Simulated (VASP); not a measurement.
## SiO2 (Cristobalite): electronic free energy of the static lattice less the lowest against volume, fitted and tested on a withheld row

The database entry behind the starting cell lists a temperature of 340 K, so it need not match the best structure at ambient conditions.

System: SiO2 (Cristobalite), 4 Si and 8 O in the cell, space group P4_12_12. From the study “A VASP study of SiO2 (Cristobalite) (PBE): structure first, properties next”.

Method: PBE; plane waves and PAW (Si, O) (VASP 6.6.1). Settings shared by all rows: PAW datasets (Si, O), PAW release PBE 64, 5×5×3 k-mesh, ENCUT 520 eV, ISMEAR 0, SIGMA 0.05 eV. Semilocal functionals usually underestimate gaps. No search among competing phases was made, and a listed structure need not be the one stable at ambient conditions. All values are for a static lattice at zero temperature.

Each row is one run; the cell is scaled evenly and the fractional positions agree within 0.0002.

Results; the value marked ? is withheld:

```csv
volume (Å³/atom),electronic free energy of the static lattice less the lowest (meV/atom)
14.395,30.96
14.701,13.52
15.008,3.43
15.314,0.00
15.62,2.59
15.926,10.62
16.233,?
```

Q: Fit the rows given and predict the electronic free energy of the static lattice less the lowest at volume = 16.233 Å³/atom.

**Law.** Energy against volume follows the Birch–Murnaghan form, which is a polynomial in the Eulerian strain: third order, a cubic in t = (V/15.314)^(−2/3) − 1. In symbols, E = c0 + c1 t + c2 t² + c3 t³, with electronic free energy of the static lattice less the lowest in meV/atom.

**Fit.** Least squares on 6 rows gives c0 = 0.0026265, c1 = 23.6346, c2 = 16884.9 and c3 = 50.1775.

```csv
volume (Å³/atom),t,computed,fit,computed − fit
14.395,0.042121,30.96,30.958,0.002
14.701,0.027609,13.52,13.527,-0.007
15.008,0.013547,3.43,3.422,0.008
15.314,0,0.00,0.003,-0.003
15.62,-0.013103,2.59,2.592,-0.002
15.926,-0.025785,10.62,10.619,0.001
```

The slope vanishes at t = -7.00e-4, so the minimum lies at V = 15.314 × (1 + t)^(−3/2) = 15.33 Å³/atom. There B = V d²E/dV² = (4/9)(1 + t)² (d²E/dt²) / V = 157 GPa.

Shape and fractional positions are held, so this modulus can lie above that of a cell free to relax.

**Prediction.** At volume = 16.233 Å³/atom, t = -0.038107, so the law predicts 23.619 meV/atom. The computed value is 23.56 meV/atom, 0.059 below the prediction. The row lies beyond the fitted rows, so this is an extrapolation. The miss is 13 times the rms residual of the fit, 0.005.

Measured cost of this study's runs, whether or not they are used above (VASP, SCF, PBE, SiO2, 12 atoms, k-mesh 5×5×3, cutoff 520 eV): 6 runs, 21 to 22 s each, on 8 MPI ranks of AMD EPYC 7R43 (Zen 3), shared host.

[Lines on the potential files, build, host, timing and source positions are cut from VASP's logs without a mark.]

[Logs are printed without paths, hosts, clocks, repeated set-up lines and the standing remarks that a program may print on its own settings, such as how far it seeks lower states.]

[Hosts, paths, dates, database ids (printed as entryN), source tags and the programs' standing remarks are cut or masked in the printed files.]

[A measured line is paired with the nearest computed mode of its activity, which favours agreement.]

[In band tables of VASP the shares of atoms and orbitals are scaled to a sum of 1 inside the atoms' spheres.]
